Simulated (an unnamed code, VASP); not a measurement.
# RbCl: VASP beside the unnamed code

One calculation is typed for both programs; each brings its own data sets and cutoff. How far apart do they land?

Main program and level: unnamed code; plane waves, with VASP 6.6.1 beside it; single point at PBE.

The database entry behind the starting cell differs from later determinations by our own check (about 0.5 % short), so it need not match the best structure at ambient conditions.

## Step 1: Set-up

Symmetry: Fm-3m, No. 225, cubic system. Conventional cell: a = 6.548 Å, b = 6.548 Å, c = 6.548 Å, α = 90.00°, β = 90.00°, γ = 90.00°. Cl has 6 Rb at 3.27 Å nearest. Nearest to Rb lie 6 Cl at 3.27 Å. Farther neighbours and most contacts between anions are not listed.

## Step 2: unnamed code: single point, PBE

The unnamed code runs on its default PAW (the set named soft_2) files.

A single point gives forces, pressure and levels at one fixed geometry, so differences don't come from the geometry; what else differs is listed under the comparison.

The input, input.yaml:

```yaml
crystal:
  lattice:
    - [0.0, -6.548, 0.0]
    - [-6.548, 0.0, 0.0]
    - [0.0, 0.0, -6.548]
  atoms:
    - { symbol: Cl, position: [0.0, 0.5, 0.0] }
    - { symbol: Rb, position: [0.5, 0.0, 0.5] }
    - { symbol: Rb, position: [0.0, 0.5, 0.5] }
    - { symbol: Rb, position: [0.5, 0.5, 0.0] }
    - { symbol: Rb, position: [0.0, 0.0, 0.0] }
    - { symbol: Cl, position: [0.5, 0.0, 0.0] }
    - { symbol: Cl, position: [0.0, 0.0, 0.5] }
    - { symbol: Cl, position: [0.5, 0.5, 0.5] }
hamiltonian:
  xc: pbe
  pseudopotentials: { kind: paw }
kpoints:
  mp_grid: { grid: [4, 4, 4] }
scf:
  occupations: { method: gaussian, width: 0.05 }
  n_extra_bands: 6
output:
  forces: true
  stress: true
  eigenvalues: true
```

Command:

```
dft run input.yaml --threads 4 --pin off --max-ram 9216MiB --backend cpu --events-out ev --progress --plain --runs-dir out
```

Numbers of over 12 decimals in the logs are rounded to 6 here.

What it wrote:

```text
scf.n_extra_bands = 6 over 32 filled bands (N_el = 64.0): the run solves 38 bands
Engine: dft, aarch64-unknown-linux-gnu
Pseudopotentials: kind: paw
Pseudopotential: Cl, paw, valence charge 7, recommended cutoff 420 eV (normal), Cl.paw
Pseudopotential: Rb, paw, valence charge 9, recommended cutoff 420 eV (normal), Rb.paw
Functional definition: PBE
  parameter kappa = 0.804
  parameter beta = 0.066725
  exchange = pbe_x(kappa = kappa, mu = beta*pi^2/3)
  correlation = pbe_c(beta = beta)
Crystal: 8 atoms, lattice volume = 280.754 Å³
Basis set: ecut = 420 eV, 5449 PW (Γ), exchange–correlation on 90×90×90 points (8 copies of the dense FFT grid, shifted against one another)
Bands: 38, of which v1, the nominal top of the filled ones, is band 32 counted from 1 (31 counted from 0)
Symmetry: 192 space group operations
Space group: Fm-3m (ITA 225), of the structure as read, at distance tolerance 6.5e-5 Å
k-points: 10 of 64
Non-local potential: Cl, projectors of the file, l = 0: 2, l = 1: 2, l = 2: 2
Non-local potential: Rb, projectors of the file, l = 0: 3, l = 1: 2, l = 2: 2
PAW form: soft (Blöchl's): semilocal exchange-correlation on the pseudo side does not see the compensation charge
PAW one-centre angular grid: Cl, 110 points (default); XC on 64 Gauss nodes
PAW one-centre angular grid: Rb, 110 points (default); XC on 64 Gauss nodes
Initial density: superposition of atomic densities (neutral atoms: chi_scale 0, normalization atom), corrected by the library's trained network
Initial wavefunctions: pseudopotential atomic-orbital guess
Functional: x = pbe(κ = 0.804, μ = 0.219515), c = pbe(β = 0.066725)
SCF iter   1: F=—  HF=-17402.992822 eV  |F-HF|=—  |Δ(HF+E_count)|=         —  Δρ=3.63e-4  dr2=5.53e-4  ethr=1.77e-3  ⟨swp⟩=11.8  Hψ=1836  notcnv=0
preconditioner: auto → Resta (q_TF=auto, 2.132 Å⁻¹)  ε∞=2.8  [insulator: Δε(μ)=5.044 eV  Ē_g=12.513 eV  σ=0.050 eV  W_gap=1.00  n_scr=32 (ndim 8)  ℏωp=16.6 eV  f_vac=0.095  D(μ)=0.00/eV (n_scr^D=0)  ε∞_Penn≈2.8]
SCF iter   2: F=—  HF=-17402.993670 eV  |F-HF|=—  |Δ(HF+E_count)|=   8.48e-4  Δρ=1.39e-4  dr2=3.27e-5  ethr=8.63e-7  ⟨swp⟩=3.7  Hψ=1044  notcnv=0  defer=3
SCF iter   3: F=—  HF=-17402.993622 eV  |F-HF|=—  |Δ(HF+E_count)|=   4.86e-5  Δρ=7.27e-5  dr2=1.04e-5  ethr=5.11e-8  ⟨swp⟩=2.4  Hψ=593  notcnv=0  defer=3
SCF iter   4: F=—  HF=-17402.993643 eV  |F-HF|=—  |Δ(HF+E_count)|=   2.16e-5  Δρ=1.78e-5  dr2=1.22e-6  ethr=1.62e-8  ⟨swp⟩=2.5  Hψ=616  notcnv=0  defer=3
iter 5 did not close the SCF: its close was put off for the readings that it lacked (scf_convergence_deferred on its scf_iter line)
SCF iter   5: F=-17402.993645 eV  HF=-17402.993645 eV  |F-HF|=1.82e-8  |Δ(HF+E_count)|=   1.59e-6  Δρ=4.55e-6  dr2=8.72e-8  ethr=1.91e-9  ⟨swp⟩=2.4  Hψ=631  notcnv=0  defer=3
SCF iter   6: F=-17402.993645 eV  HF=-17402.993645 eV  |F-HF|=5.31e-10  |Δ(HF+E_count)|=   1.56e-8  Δρ=4.43e-7  dr2=5.54e-10  ethr=1.36e-10  ⟨swp⟩=7.1  Hψ=1728  notcnv=0
SCF 1 converged in 6 iterations: F = -17402.993645 eV  dr2 = 5.54e-10
  greatest PAW one-centre occupation: 0.973 electrons in one spin orbital (limit 2), on the Rb atom at site 4 (counted from 0), in its partial waves of l = 0
SCF converged after 6 iterations
Free energy (F): -17402.993645 eV
Harris-Foulkes:  -17402.993645 eV  (|F-HF|=5.31e-10)
Internal energy: -17402.993645 eV  (E = F + TS)
E sigma→0 (E₀):  -17402.993645 eV
Fermi energy:    3.628518 eV
--- Per-component energies (eV) ---
  E_band       = -416.416536
  E_kinetic    = 1421.048911
  E_local      = -3213.555458  (includes V_loc(G=0)·N_el)
  E_nonlocal   = 806.599371
  E_hartree    = 873.756821
  E_xc         = -956.089242
  E_vxc        = -1042.443182  (∫ρ·V_xc dr)
  E_paw        = -13109.399132  (= ΣΔE_a)
  E_vpaw       = -135.581087  (= ΣTr[D̂ρ^β])
  E_aug_tail   = 0.000357  (compensation charges beyond the density's cutoff)
  E_ewald      = -3225.355273
  E_smearing   = -0.000000  (= −TS)
  E_closure    = -0.000000  (closes the sum)
  Σ components = -17402.993645   (vs F -17402.993645, Δ=0.00e0)
--- Forces (eV/Å), atoms counted from 1 ---
  atom   1  Cl    -0.00000000    -0.00000000     0.00000000
  atom   2  Rb     0.00000000     0.00000000     0.00000000
  atom   3  Rb     0.00000000    -0.00000000     0.00000000
  atom   4  Rb     0.00000000     0.00000000    -0.00000000
  atom   5  Rb     0.00000000    -0.00000000     0.00000000
  atom   6  Cl    -0.00000000    -0.00000000    -0.00000000
  atom   7  Cl    -0.00000000    -0.00000000     0.00000000
  atom   8  Cl    -0.00000000     0.00000000    -0.00000000
  max |Σ_I F_I| component: 1.37e-29 eV/Å
--- Stress (GPa, compression-positive) ---
        1.150724       0.000000       0.000000
        0.000000       1.150724      -0.000000
       -0.000000       0.000000       1.150724
  P = ⅓ Tr σ = 1.1507 GPa (11.507 kbar)
--- Band table (eV; the first three rows and the last of 10) ---
  k-point 0: bands = [... 28 lower, 1.0038, 1.1032, 1.1032, 1.1032, 6.1533, 7.2982, 7.2982, 7.2982, ... 2 higher]
  k-point 1: bands = [... 28 lower, 1.0095, 1.0095, 1.0789, 1.0789, 6.6032, 7.4765, 7.7078, 7.7078, ... 2 higher]
  k-point 2: bands = [... 28 lower, 1.0350, 1.0350, 1.0350, 1.0350, 7.5269, 7.5269, 7.9836, 7.9836, ... 2 higher]
  k-point 9: bands = [... 28 lower, 0.7534, 0.7534, 0.7534, 0.7534, 8.8979, 8.8979, 8.8979, 8.8979, ... 2 higher]
```

Elapsed: 1.9 s, on 4 threads of Arm Neoverse V1, shared host; peak memory 0.6 GiB.

The run ends at a pressure of 1.15 GPa.

## Step 3: VASP: single point, PBE

The same cell, functional, mesh and smearing now go to VASP, with its own data sets and cutoff.

Lines of VASP's logs that name or quote its potential files are left out.

The input, INCAR:

```
SYSTEM = RbCl
PREC = Accurate
ENCUT = 400
EDIFF = 1E-05
NELM = 100
ISMEAR = 0
SIGMA = 0.05
LREAL = .FALSE.
ALGO = Normal
GGA = PE
NBANDS = 40
LWAVE = .FALSE.
LCHARG = .FALSE.
KPAR = 8
ICORELEVEL = 1
```

The input, POSCAR:

```
RbCl
1.0
    0.0000000000     -6.5480000000      0.0000000000
   -6.5480000000      0.0000000000      0.0000000000
    0.0000000000      0.0000000000     -6.5480000000
Cl Rb Cl
1 4 3
Direct
    0.0000000000      0.5000000000      0.0000000000
    0.5000000000      0.0000000000      0.5000000000
    0.0000000000      0.5000000000      0.5000000000
    0.5000000000      0.5000000000      0.0000000000
    0.0000000000      0.0000000000      0.0000000000
    0.5000000000      0.0000000000      0.0000000000
    0.0000000000      0.0000000000      0.5000000000
    0.5000000000      0.5000000000      0.5000000000
```

The input, KPOINTS:

```
Automatic mesh
0
Gamma
4 4 4
0 0 0
```

PAW data sets: Cl, Rb_sv and Cl (PBE family, release 64).

Command:

```
mpirun -np 8 vasp_std
```

What it wrote:

```text
[banner, memory and clock lines left out]
running    8 mpi-ranks, on    1 nodes
 distrk:  each k-point on    1 cores,    8 groups
 distr:  one band on    1 cores,    1 groups

 POSCAR found type information on POSCAR ClRbCl
 POSCAR found :  3 types and       8 ions
|                                                                             |
|           W    W    AA    RRRRR   N    N  II  N    N   GGGG   !!!           |
|           W    W   A  A   R    R  NN   N  II  NN   N  G    G  !!!           |
|           W    W  A    A  R    R  N N  N  II  N N  N  G       !!!           |
|           W WW W  AAAAAA  RRRRR   N  N N  II  N  N N  G  GGG   !            |
|           WW  WW  A    A  R   R   N   NN  II  N   NN  G    G                |
|           W    W  A    A  R    R  N    N  II  N    N   GGGG   !!!           |
|                                                                             |
|     For optimal performance we recommend to set                             |
|       NCORE = 2 up to number-of-cores-per-socket                            |
|     NCORE specifies how many cores store one orbital (NPAR=cpu/NCORE).      |
|     This setting can greatly improve the performance of VASP for DFT.       |
|     The default, NCORE=1 might be grossly inefficient on modern             |
|     multi-core architectures or massively parallel machines. Do your        |
|     Unfortunately you need to use the default for GW and RPA                |
|     calculations (for HF NCORE is supported but not extensively tested      |
|     yet).                                                                   |
|                                                                             |

 LDA part: xc-table for (Slater+PW92), standard interpolation
 POSCAR, INCAR and KPOINTS ok, starting setup
 FFT: planning ... GRIDC
 FFT: planning ... GRID_SOFT
 FFT: planning ... GRID
 WAVECAR not read
 entering main loop
       N       E                     dE             d eps       ncg     rms          rms(c)
DAV:   1     0.410460254203E+03    0.41046E+03   -0.24367E+04   800   0.112E+03
DAV:   2     0.101452893670E+02   -0.40031E+03   -0.38759E+03  1080   0.245E+02
DAV:   3    -0.271680328628E+02   -0.37313E+02   -0.37210E+02  1088   0.784E+01
DAV:   4    -0.280257187189E+02   -0.85769E+00   -0.85651E+00  1136   0.125E+01
DAV:   5    -0.280623696002E+02   -0.36651E-01   -0.36649E-01  1128   0.190E+00    0.637E+00
DAV:   6    -0.266461857410E+02    0.14162E+01   -0.30373E+00   888   0.524E+00    0.514E+00
DAV:   7    -0.265636575048E+02    0.82528E-01   -0.84419E-01   968   0.279E+00    0.303E+00
DAV:   8    -0.266225350655E+02   -0.58878E-01   -0.10105E-01   928   0.129E+00    0.411E-01
DAV:   9    -0.266292896612E+02   -0.67546E-02   -0.31548E-02   928   0.549E-01    0.206E-01
DAV:  10    -0.266323923815E+02   -0.31027E-02   -0.49779E-03   896   0.293E-01    0.469E-02
DAV:  11    -0.266325505017E+02   -0.15812E-03   -0.36474E-04  1032   0.711E-02    0.157E-02
DAV:  12    -0.266325936249E+02   -0.43123E-04   -0.65754E-05   744   0.337E-02    0.129E-02
DAV:  13    -0.266325952465E+02   -0.16216E-05   -0.41019E-06   624   0.926E-03
   1 F= -.26632595E+02 E0= -.26632595E+02  d E =-.171275E-10
```

Parts of OUTCAR (step 3):

```text
ion  position               nearest neighbor table
   1  0.000  0.500  0.000-   3 3.27   4 3.27   5 3.27   3 3.27   5 3.27   4 3.27
   2  0.500  0.000  0.500-   6 3.27   7 3.27   8 3.27   6 3.27   8 3.27   7 3.27   4 4.63   5 4.63
                             3 4.63   3 4.63   4 4.63   4 4.63   4 4.63   3 4.63   5 4.63   5 4.63
   3  0.000  0.500  0.500-   1 3.27   7 3.27   8 3.27   1 3.27   7 3.27   8 3.27   5 4.63   4 4.63
                             5 4.63   2 4.63   5 4.63   2 4.63   5 4.63   2 4.63   4 4.63   4 4.63
   4  0.500  0.500  0.000-   1 3.27   6 3.27   8 3.27   8 3.27   6 3.27   1 3.27   2 4.63   3 4.63
                             5 4.63   2 4.63   5 4.63   2 4.63   2 4.63   3 4.63   3 4.63   5 4.63
   5  0.000  0.000  0.000-   1 3.27   6 3.27   7 3.27   7 3.27   1 3.27   6 3.27   2 4.63   3 4.63
                             4 4.63   2 4.63   3 4.63   4 4.63   3 4.63   2 4.63   4 4.63   3 4.63
   6  0.500  0.000  0.000-   2 3.27   4 3.27   5 3.27   2 3.27   4 3.27   5 3.27
   7  0.000  0.000  0.500-   2 3.27   3 3.27   5 3.27   5 3.27   3 3.27   2 3.27
   8  0.500  0.500  0.500-   2 3.27   3 3.27   4 3.27   4 3.27   2 3.27   3 3.27

  LATTYP: Found a simple cubic cell.
 ALAT       =     6.5480000000

 Subroutine GETGRP returns: Found 48 space group operations
 (whereof 16 operations were pure point group operations)

The static configuration has the point symmetry D_4h.
 The point group associated with its full space group is O_h .

 Found     10 irreducible k-points:

   k-points           NKPTS =     10   k-points in BZ     NKDIM =     10   number of bands    NBANDS=     40

   dimension x,y,z NGX =    48 NGY =   48 NGZ =   48
   dimension x,y,z NGXF=    96 NGYF=   96 NGZF=   96

   ENCUT  =  400.0 eV  29.40 Ry    5.42 a.u.  10.68 10.68 10.68*2*pi/ulx,y,z

   NELECT =      64.0000    total number of electrons

 k-points in reciprocal lattice and weights: Automatic mesh
   0.00000000  0.00000000  0.00000000       0.016
   0.25000000  0.00000000  0.00000000       0.094
   0.50000000  0.00000000  0.00000000       0.047
   0.25000000  0.25000000  0.00000000       0.188
   0.50000000  0.25000000  0.00000000       0.188
   0.50000000  0.50000000  0.00000000       0.047
   0.25000000  0.25000000  0.25000000       0.125
   0.50000000  0.25000000  0.25000000       0.188
   0.50000000  0.50000000  0.25000000       0.094
   0.50000000  0.50000000  0.50000000       0.016

 the core state eigenenergies are
   1-  1s  -2743.1644  2s   -244.8351  2p   -183.7450
   2-  1s -15025.3692  2s  -2001.6462  2p  -1773.5794  3s   -291.7008  3p   -218.5738
       3d    -97.6961
   3-  1s -15025.3693  2s  -2001.6463  2p  -1773.5795  3s   -291.7009  3p   -218.5739
       3d    -97.6962
   4-  1s -15025.3693  2s  -2001.6463  2p  -1773.5795  3s   -291.7009  3p   -218.5739
       3d    -97.6962
   5-  1s -15025.3693  2s  -2001.6463  2p  -1773.5795  3s   -291.7009  3p   -218.5739
       3d    -97.6962
   6-  1s  -2743.1646  2s   -244.8352  2p   -183.7451
   7-  1s  -2743.1646  2s   -244.8352  2p   -183.7451
   8-  1s  -2743.1646  2s   -244.8352  2p   -183.7451

 E-fermi :  -1.6061

 k-point     1 :       0.0000    0.0000    0.0000
  band No.  band energies     occupation
    ...
     28      -1.9199      2.00000
     29      -1.9199      2.00000
     30      -1.8195      2.00000
     31      -1.8195      2.00000
     32      -1.8195      2.00000
     33       3.2262      0.00000
     34       4.3767      0.00000
     35       4.3767      0.00000
     36       4.3767      0.00000
     37       6.1836      0.00000
    ...

 k-point     2 :       0.2500    0.0000    0.0000
  band No.  band energies     occupation
    ...
     28      -1.9677      2.00000
     29      -1.9142      2.00000
     30      -1.9142      2.00000
     31      -1.8441      2.00000
     32      -1.8441      2.00000
     33       3.6762      0.00000
     34       4.5558      0.00000
     35       4.7879      0.00000
     36       4.7879      0.00000
     37       5.6335      0.00000
    ...

 k-point     3 :       0.5000    0.0000    0.0000
  band No.  band energies     occupation
    ...
     28      -2.0578      2.00000
     29      -1.8885      2.00000
     30      -1.8885      2.00000
     31      -1.8884      2.00000
     32      -1.8884      2.00000
     33       4.6009      0.00000
     34       4.6009      0.00000
     35       5.0653      0.00000
     36       5.0653      0.00000
     37       5.8746      0.00000
    ...

  Total        2.0159362      2.0159362      2.0159362     -0.0000000      0.0000000     -0.0000000
  in kB       11.5043304     11.5043304     11.5043304     -0.0000000      0.0000000     -0.0000000
  external PRESSURE =      11.5043304 kB  Pullay stress =       0.0000000 kB

  energy-cutoff  :      400.00
  volume of cell :      280.75
      direct lattice vectors                 reciprocal lattice vectors
     0.000000000 -6.548000000  0.000000000     0.000000000 -0.152718387  0.000000000
    -6.548000000  0.000000000  0.000000000    -0.152718387  0.000000000  0.000000000
     0.000000000  0.000000000 -6.548000000     0.000000000  0.000000000 -0.152718387

 POSITION                                       TOTAL-FORCE (eV/Angst)
 -----------------------------------------------------------------------------------
     -3.27400      0.00000      0.00000         0.000000      0.000000      0.000000
      0.00000     -3.27400     -3.27400         0.000000      0.000000      0.000000
     -3.27400      0.00000     -3.27400         0.000000      0.000000      0.000000
     -3.27400     -3.27400      0.00000         0.000000      0.000000      0.000000
      0.00000      0.00000      0.00000         0.000000      0.000000      0.000000
      0.00000     -3.27400      0.00000         0.000000      0.000000      0.000000
      0.00000      0.00000     -3.27400         0.000000      0.000000      0.000000
     -3.27400     -3.27400     -3.27400         0.000000      0.000000      0.000000
 -----------------------------------------------------------------------------------
    total drift:                               -0.000000     -0.000000     -0.000000

  FREE ENERGIE OF THE ION-ELECTRON SYSTEM (eV)
  ---------------------------------------------------
  free  energy   TOTEN  =       -26.6325952465 eV

  energy  without entropy=      -26.6325952465  energy(sigma->0) =      -26.63259525

[... 3 further parts left out ...]
```

The gap is read on the k-mesh alone, so it is an upper bound where the band edges lie off the mesh. These are scalar-relativistic Kohn-Sham levels of the ground state, with no core hole, so they are not binding energies.

## Step 4: Side by side

Known differences besides the PAW data sets themselves: the cutoff is 420 eV in the unnamed code and 400 eV in VASP; VASP leaves aspherical gradient terms in its spheres out (LASPH is not set), the unnamed code keeps them. Total energies have different zeros and are not compared.

The two programs side by side:

```csv
quantity,unnamed code,VASP,difference
pressure (GPa),1.15,1.15,0.00
gap on the k mesh (eV),5.050,5.046,+0.004
```

## Step 5: Outcome

```json
{
 "difference in gap on the k mesh (single point, PBE)": "0.0045 eV"
}
```

In words: The difference in gap on the k mesh is 0.0045 eV (single point, PBE), within the 0.08 eV picked in this series as the mark of a large difference. How closely two codes agree says nothing of how well the functional describes the real material.

[Lines on the potential files, build, host, timing and source positions are cut from VASP's logs without a mark.]

[Logs are printed without paths, hosts, clocks, repeated set-up lines and the standing remarks that a program may print on its own settings, such as how far it seeks lower states.]

[Hosts, paths, dates, database ids (printed as entryN), source tags and the programs' standing remarks are cut or masked in the printed files.]
